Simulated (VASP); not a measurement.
# LaB6: cell size against the level of theory

Aim: relax LaB6 at several levels and hold each cell against experiment. The levels: LDA, PBEsol, PBE, r2SCAN, PBE + D3(BJ), r2SCAN + rVV10, vdW-DF-cx and PBE + TS. The start is a cell from a database of measured crystal structures.

Main program and level: VASP 6.6.1; LDA; plane waves and PAW (La, B), in the first sound run; inputs show where later runs differ.

Experimental background.

For LaB6, cubic hexaboride (NIST SRM 660b reference powder, 300 K), “Magnetostriction of AlFe2B2 in High Magnetic Fields” (2020, arxiv:2008.00057) gives, by powder XRD, LeBail fit: lattice constant a (a at zero magnetic field) 4.157 ± 0.0001 Å [LaB6 is also the reference standard used to calibrate the diffraction geometry, so the …].

**1. Set-up**

Before any relaxation, the start is as follows. The structure is cubic, space group Pm-3m (No. 221). The conventional cell has a = 4.157 Å, b = 4.157 Å, c = 4.157 Å, α = 90.00°, β = 90.00°, γ = 90.00°. Nearest to La lie 24 B at 3.05 Å. Nearest to B lie 6 B at 1.64 to 2.51 Å and 4 La at 3.05 Å. Farther neighbours are not listed.

**2. Relaxation with LDA**

Properties are meant for the cell that this level of theory prefers, so cell and atoms are relaxed first (ISIF = 3) until forces and stress are small; EDIFFG sets the threshold. LDA, the lowest rung, knows the local density alone.

The input, INCAR:

```
SYSTEM = LaB6
PREC = Accurate
ENCUT = 520
EDIFF = 1E-06
NELM = 100
ISMEAR = -1
SIGMA = 0.05
LREAL = .FALSE.
ALGO = Normal
GGA = CA
NBANDS = 21
LASPH = .TRUE.
LORBIT = 11
LWAVE = .FALSE.
LCHARG = .FALSE.
KPAR = 8
IBRION = 2
NSW = 60
ISIF = 3
EDIFFG = -0.01
```

The input, POSCAR:

```
LaB6
1.0
    4.1570000000      0.0000000000      0.0000000000
    0.0000000000      4.1570000000      0.0000000000
    0.0000000000      0.0000000000      4.1570000000
La B
1 6
Direct
    0.0000000000      0.0000000000      0.0000000000
    0.1975000000      0.5000000000      0.5000000000
    0.5000000000      0.1975000000      0.5000000000
    0.8025000000      0.5000000000      0.5000000000
    0.5000000000      0.8025000000      0.5000000000
    0.5000000000      0.5000000000      0.1975000000
    0.5000000000      0.5000000000      0.8025000000
```

The input, KPOINTS:

```
Automatic mesh
0
Gamma
6 6 6
0 0 0
```

Potentials, in the order of the species: La and B (PBE family, release 64).

Run with:

```sh
mpirun -np 8 vasp_std
```

Log:

```text
[banner, memory and clock lines left out]
running    8 mpi-ranks, on    1 nodes
 distrk:  each k-point on    1 cores,    8 groups
 distr:  one band on    1 cores,    1 groups

 POSCAR found type information on POSCAR LaB
 POSCAR found :  2 types and       7 ions
|                                                                             |
|           W    W    AA    RRRRR   N    N  II  N    N   GGGG   !!!           |
|           W    W   A  A   R    R  NN   N  II  NN   N  G    G  !!!           |
|           W    W  A    A  R    R  N N  N  II  N N  N  G       !!!           |
|           W WW W  AAAAAA  RRRRR   N  N N  II  N  N N  G  GGG   !            |
|           WW  WW  A    A  R   R   N   NN  II  N   NN  G    G                |
|           W    W  A    A  R    R  N    N  II  N    N   GGGG   !!!           |
|                                                                             |
|     For optimal performance we recommend to set                             |
|       NCORE = 2 up to number-of-cores-per-socket                            |
|     NCORE specifies how many cores store one orbital (NPAR=cpu/NCORE).      |
|     This setting can greatly improve the performance of VASP for DFT.       |
|     The default, NCORE=1 might be grossly inefficient on modern             |
|     multi-core architectures or massively parallel machines. Do your        |
|     Unfortunately you need to use the default for GW and RPA                |
|     calculations (for HF NCORE is supported but not extensively tested      |
|     yet).                                                                   |
|                                                                             |

|                                                                             |
|               ----> ADVICE to this user running VASP <----                  |
|                                                                             |
|     You enforced a specific xc type in the INCAR file but a different       |
|     [... a line on the potential file left out ...]
|     I HOPE YOU KNOW WHAT YOU ARE DOING!                                     |
|                                                                             |

 LDA part: xc-table for (Slater(with rela. corr.)+CA(PZ))
 , standard interpolation
 POSCAR, INCAR and KPOINTS ok, starting setup
 FFT: planning ... GRIDC
 FFT: planning ... GRID_SOFT
 FFT: planning ... GRID
 WAVECAR not read
 entering main loop
       N       E                     dE             d eps       ncg     rms          rms(c)
DAV:   1     0.202660195007E+03    0.20266E+03   -0.11362E+04   880   0.175E+03
DAV:   2    -0.180527346769E+02   -0.22071E+03   -0.19857E+03  1004   0.295E+02
DAV:   3    -0.564143492847E+02   -0.38362E+02   -0.34316E+02  1237   0.138E+02
DAV:   4    -0.579922019671E+02   -0.15779E+01   -0.15589E+01  1553   0.301E+01
DAV:   5    -0.580605121747E+02   -0.68310E-01   -0.68128E-01  1287   0.453E+00    0.884E+00
DAV:   6    -0.539349963175E+02    0.41255E+01   -0.10478E+01  1282   0.178E+01    0.437E+00
DAV:   7    -0.536416048814E+02    0.29339E+00   -0.42462E+00  1424   0.102E+01    0.184E+00
DAV:   8    -0.537409999603E+02   -0.99395E-01   -0.19840E+00  1446   0.133E+01    0.138E+00
DAV:   9    -0.536150346298E+02    0.12597E+00   -0.32122E-01  1409   0.437E+00    0.657E-01
DAV:  10    -0.535967660544E+02    0.18269E-01   -0.18738E-01  1475   0.335E+00    0.133E-01
DAV:  11    -0.535973056499E+02   -0.53960E-03   -0.84746E-03  1390   0.677E-01    0.108E-01
DAV:  12    -0.535972260385E+02    0.79611E-04   -0.53989E-04  1576   0.154E-01    0.749E-02
DAV:  13    -0.535969418675E+02    0.28417E-03   -0.20422E-03  1448   0.383E-01    0.120E-02
DAV:  14    -0.535969441656E+02   -0.22981E-05   -0.10457E-04  1427   0.985E-02    0.369E-03
DAV:  15    -0.535969438590E+02    0.30657E-06   -0.52064E-06  1328   0.242E-02
   1 F= -.53596944E+02 E0= -.53592754E+02  d E =-.535969E+02
 curvature:   0.00 expect dE= 0.000E+00 dE for cont linesearch  0.000E+00
 trial: gam= 0.00000 g(F)=  0.148E+00 g(S)=  0.220E+00 ort = 0.000E+00 (trialstep = 0.100E+01)
 search vector abs. value=  0.367E+00
 bond charge predicted
       N       E                     dE             d eps       ncg     rms          rms(c)
DAV:   1    -0.538880823489E+02   -0.29114E+00   -0.23103E+01  1212   0.404E+01    0.322E+00
DAV:   2    -0.535706327296E+02    0.31745E+00   -0.11404E+00  1347   0.122E+01    0.150E+00
DAV:   3    -0.535032233118E+02    0.67409E-01   -0.50567E-01  1266   0.671E+00    0.417E-01
DAV:   4    -0.535014998358E+02    0.17235E-02   -0.17675E-01  1458   0.461E+00    0.354E-01
DAV:   5    -0.534970553575E+02    0.44445E-02   -0.35293E-02  1506   0.197E+00    0.151E-01
DAV:   6    -0.534975633916E+02   -0.50803E-03   -0.30117E-03  1367   0.308E-01    0.171E-01
DAV:   7    -0.534976112195E+02   -0.47828E-04   -0.16553E-04  1371   0.742E-02    0.163E-01
DAV:   8    -0.534975705229E+02    0.40697E-04   -0.59366E-03  1381   0.822E-01    0.106E-01
DAV:   9    -0.534974597154E+02    0.11081E-03   -0.46606E-04  1394   0.231E-01    0.404E-02
DAV:  10    -0.534974438293E+02    0.15886E-04   -0.34837E-05  1322   0.359E-02    0.282E-02
DAV:  11    -0.534974250915E+02    0.18738E-04   -0.38575E-05  1428   0.514E-02    0.124E-02
DAV:  12    -0.534974211244E+02    0.39671E-05   -0.18541E-05  1532   0.361E-02    0.293E-03
DAV:  13    -0.534974209909E+02    0.13347E-06   -0.14556E-06  1115   0.102E-02
   2 F= -.53497421E+02 E0= -.53491809E+02  d E =0.995229E-01
[...]
3 F= -.53674042E+02 E0= -.53669281E+02  d E =-.770985E-01
[...]
4 F= -.53676825E+02 E0= -.53672658E+02  d E =-.278244E-02
[...]
5 F= -.53681540E+02 E0= -.53677117E+02  d E =-.749812E-02
[...]
6 F= -.53681538E+02 E0= -.53677122E+02  d E =-.749602E-02
[...]
7 F= -.53681506E+02 E0= -.53677061E+02  d E =0.320675E-04
 trial-energy change:    0.000032  1 .order    0.000029   -0.000140    0.000198
 step:   0.3336(harm=  0.3336)  dis= 0.00026  next Energy=   -53.681567 (dE=-0.289E-04)
 bond charge predicted
       N       E                     dE             d eps       ncg     rms          rms(c)
DAV:   1    -0.536816212637E+02   -0.11493E-03   -0.28229E-03  1231   0.439E-01    0.389E-02
DAV:   2    -0.536815733375E+02    0.47926E-04   -0.22422E-04  1411   0.179E-01    0.143E-02
DAV:   3    -0.536815670635E+02    0.62740E-05   -0.19429E-05  1350   0.377E-02    0.433E-03
DAV:   4    -0.536815664229E+02    0.64059E-06   -0.56672E-06  1473   0.153E-02
   8 F= -.53681566E+02 E0= -.53677138E+02  d E =-.280363E-04
 curvature:  -0.20 expect dE=-0.185E-05 dE for cont linesearch -0.480E-07
 trial: gam=-0.02634 g(F)=  0.443E-05 g(S)=  0.496E-05 ort =-0.706E-05 (trialstep = 0.712E+00)
 search vector abs. value=  0.990E-05
 reached required accuracy - stopping structural energy minimisation
```

Wall time 26 s (8 MPI ranks of Intel Xeon Platinum 8488C (Sapphire Rapids), shared host); peak memory 1.6 GiB.

The logs omit lines about the potential files and the build; timing stands in the text.

Parts of OUTCAR (step 2):

```text
ion  position               nearest neighbor table
   1  0.000  0.000  0.000-
   2  0.197  0.500  0.500-   4 1.64   3 1.78   5 1.78   6 1.78   7 1.78
   3  0.500  0.197  0.500-   5 1.64   4 1.78   2 1.78   6 1.78   7 1.78
   4  0.803  0.500  0.500-   2 1.64   3 1.78   5 1.78   6 1.78   7 1.78
   5  0.500  0.803  0.500-   3 1.64   2 1.78   4 1.78   6 1.78   7 1.78
   6  0.500  0.500  0.197-   7 1.64   3 1.78   4 1.78   5 1.78   2 1.78
   7  0.500  0.500  0.803-   6 1.64   3 1.78   4 1.78   5 1.78   2 1.78

  LATTYP: Found a simple cubic cell.
 ALAT       =     4.1570000000

 Subroutine GETGRP returns: Found 48 space group operations
 (whereof 48 operations were pure point group operations)

The static configuration has the point symmetry O_h .

 Found     20 irreducible k-points:

   k-points           NKPTS =     20   k-points in BZ     NKDIM =     20   number of bands    NBANDS=     21

   dimension x,y,z NGX =    32 NGY =   32 NGZ =   32
   dimension x,y,z NGXF=    64 NGYF=   64 NGZF=   64

   ENCUT  =  520.0 eV  38.22 Ry    6.18 a.u.   7.73  7.73  7.73*2*pi/ulx,y,z

   NELECT =      29.0000    total number of electrons

 k-points in reciprocal lattice and weights: Automatic mesh
   0.00000000  0.00000000  0.00000000       0.005
   0.16666667  0.00000000  0.00000000       0.028
   0.33333333  0.00000000  0.00000000       0.028
   0.50000000  0.00000000  0.00000000       0.014
   0.16666667  0.16666667  0.00000000       0.056
   0.33333333  0.16666667  0.00000000       0.111
   0.50000000  0.16666667  0.00000000       0.056
   0.33333333  0.33333333  0.00000000       0.056
   0.50000000  0.33333333  0.00000000       0.056
[...]
0.50000000  0.50000000  0.33333333       0.028
   0.50000000  0.50000000  0.50000000       0.005

 average (electrostatic) potential at core
       1 -95.2666       2 -23.6198       3 -23.6198       4 -23.6198       5 -23.6198
       6 -23.6198       7 -23.6198

 E-fermi :   8.6849

 k-point     1 :       0.0000    0.0000    0.0000
  band No.  band energies     occupation
    ...
     10       1.7662      2.00000
     11       1.7662      2.00000
     12       6.7777      2.00000
     13       6.7777      2.00000
     14       6.7777      2.00000
     15       8.8818      0.03822
     16       8.8818      0.03822
     17       8.8818      0.03822
     18      10.2485      0.00000
     19      10.2485      0.00000
    ...

 k-point     2 :       0.1667    0.0000    0.0000
  band No.  band energies     occupation
    ...
     11       3.0618      2.00000
     12       6.1288      2.00000
     13       6.1288      2.00000
     14       6.8665      2.00000
     15       7.8208      2.00000
     16       9.6255      0.00000
     17       9.6255      0.00000
     18      10.3133      0.00000
     19      10.6675      0.00000
     20      10.7265      0.00000
    ...

 k-point     3 :       0.3333    0.0000    0.0000
  band No.  band energies     occupation
    ...
     11       4.6775      2.00000
     12       5.4236      2.00000
     13       5.4236      2.00000
     14       6.5885      2.00000
     15       7.0632      2.00000
     16      10.2490      0.00000
     17      10.2490      0.00000
     18      10.3042      0.00000
     19      10.8069      0.00000
     20      10.8958      0.00000
    ...

  Total        0.0154825      0.0154825      0.0154825     -0.0000000     -0.0000000     -0.0000000
  in kB        0.3590430      0.3590430      0.3590430     -0.0000000     -0.0000000     -0.0000000
  external PRESSURE =       0.3590430 kB  Pullay stress =       0.0000000 kB

  energy-cutoff  :      520.00
  volume of cell :       69.09
      direct lattice vectors                 reciprocal lattice vectors
     4.103318565 -0.000000000  0.000000000     0.243705183 -0.000000000  0.000000000
     0.000000000  4.103318565  0.000000000     0.000000000  0.243705183  0.000000000
    -0.000000000 -0.000000000  4.103318565    -0.000000000 -0.000000000  0.243705183

 POSITION                                       TOTAL-FORCE (eV/Angst)
 -----------------------------------------------------------------------------------
      0.00000      0.00000      0.00000         0.000000     -0.000000      0.000000
      0.81957      2.05166      2.05166         0.003912     -0.000000      0.000000
      2.05166      0.81957      2.05166         0.000000      0.003912      0.000000
      3.28375      2.05166      2.05166        -0.003912     -0.000000      0.000000
      2.05166      3.28375      2.05166        -0.000000     -0.003912      0.000000
      2.05166      2.05166      0.81957        -0.000000     -0.000000      0.003912
      2.05166      2.05166      3.28375         0.000000     -0.000000     -0.003912
 -----------------------------------------------------------------------------------
    total drift:                                0.000000     -0.000000      0.000000

  FREE ENERGIE OF THE ION-ELECTRON SYSTEM (eV)
  ---------------------------------------------------
  free  energy   TOTEN  =       -53.6815664229 eV

  energy  without entropy=      -53.6727103422  energy(sigma->0) =      -53.67713838

 reached required accuracy - stopping structural energy minimisation

 total charge
# of ion       s       p       d       f       tot
--------------------------------------------------
    1        2.018   5.632   0.665   0.241   8.557
    2        0.693   1.402   0.000   0.000   2.095
    3        0.693   1.402   0.000   0.000   2.095
    4        0.693   1.402   0.000   0.000   2.095
    5        0.693   1.402   0.000   0.000   2.095
    6        0.693   1.402   0.000   0.000   2.095
    7        0.693   1.402   0.000   0.000   2.095
--------------------------------------------------
tot          6.177  14.044   0.665   0.241  21.128

[... 3 further parts left out ...]
```

CONTCAR:

```
LaB6
   1.00000000000000
     4.1033185650463508   -0.0000000000000000    0.0000000000000000
     0.0000000000000000    4.1033185650463508    0.0000000000000000
    -0.0000000000000000   -0.0000000000000000    4.1033185650463508
  La              B
     1     6
Direct
     0.0000000000000000    0.0000000000000000    0.0000000000000000
     0.1997322770686119    0.5000000000000000    0.5000000000000000
     0.5000000000000000    0.1997322770686119    0.5000000000000000
     0.8002677229313879    0.5000000000000000    0.5000000000000000
     0.5000000000000000    0.8002677229313879    0.5000000000000000
     0.5000000000000000    0.5000000000000000    0.1997322770686119
     0.5000000000000000    0.5000000000000000    0.8002677229313879
```

This run has no spin polarisation. Its electron count is odd, so without a moment it is a metal by construction. The PAW data sets were made with PBE, though LDA sets exist; this is a small mismatch. The run keeps the 48 symmetry operations of its start, so it cannot find a distortion of lower symmetry.

The steps of the relaxation:

```tsv
step	energy less that of the first step (eV)	largest force (eV/Å)	pressure (GPa)	volume (Å³)
1	0.0000	0.7144	-7.27	71.84
2	0.0995	1.8907	7.94	67.10
3	-0.0771	0.2378	-1.84	69.87
4	-0.0799	0.2339	1.29	68.57
5	-0.0846	0.0182	-0.12	69.14
6	-0.0846	0.0236	-0.09	69.13
7	-0.0846	0.0233	0.19	69.04
8	-0.0846	0.0039	0.04	69.09
```

```tsv
conventional cell, symmetrised	before	after	change
a (Å)	4.157	4.103	-1.3 %
b (Å)	4.157	4.103	-1.3 %
c (Å)	4.157	4.103	-1.3 %
volume (Å³/atom)	10.26	9.87	-3.8 %
```

Final coordinates:

```xyz
7
Lattice="4.1033 0.0000 0.0000 0.0000 4.1033 0.0000 0.0000 0.0000 4.1033" Properties=species:S:1:pos:R:3 pbc="T T T"
La    0.0000    0.0000    0.0000
B     0.8196    2.0517    2.0517
B     2.0517    0.8196    2.0517
B     3.2838    2.0517    2.0517
B     2.0517    3.2838    2.0517
B     2.0517    2.0517    0.8196
B     2.0517    2.0517    3.2838
```

This step gave:

| Property | Result |
| --- | --- |
| electrons | 29 |
| bands | 21 |
| irreducible k-points | 20 |
| symmetry operations | 48 |
| free energy (TOTEN) | -53.6816 eV |
| energy at zero smearing | -53.6771 eV |
| Fermi energy | 8.685 eV |
| pressure | 0.03590 GPa |
| metallic | yes |
| SCF cycles over all ionic steps | 63 |

It ends with a largest force of 0.004 eV/Å and a pressure of 0.04 GPa. The volume lies -3.8 % from that of the database's start, which holds the thermal and zero-point expansion of its experiment. LDA is known to overbind. The conventional cell has a = 4.103 Å.

[end of part 1 of 3]

[Lines on the potential files, build, host, timing and source positions are cut from VASP's logs without a mark.]

[Logs are printed without paths, hosts, clocks, repeated set-up lines and the standing remarks that a program may print on its own settings, such as how far it seeks lower states.]

[Hosts, paths, dates, database ids (printed as entryN), source tags and the programs' standing remarks are cut or masked in the printed files.]

[A measured line is paired with the nearest computed mode of its activity, which favours agreement.]

[In band tables of VASP the shares of atoms and orbitals are scaled to a sum of 1 inside the atoms' spheres.]
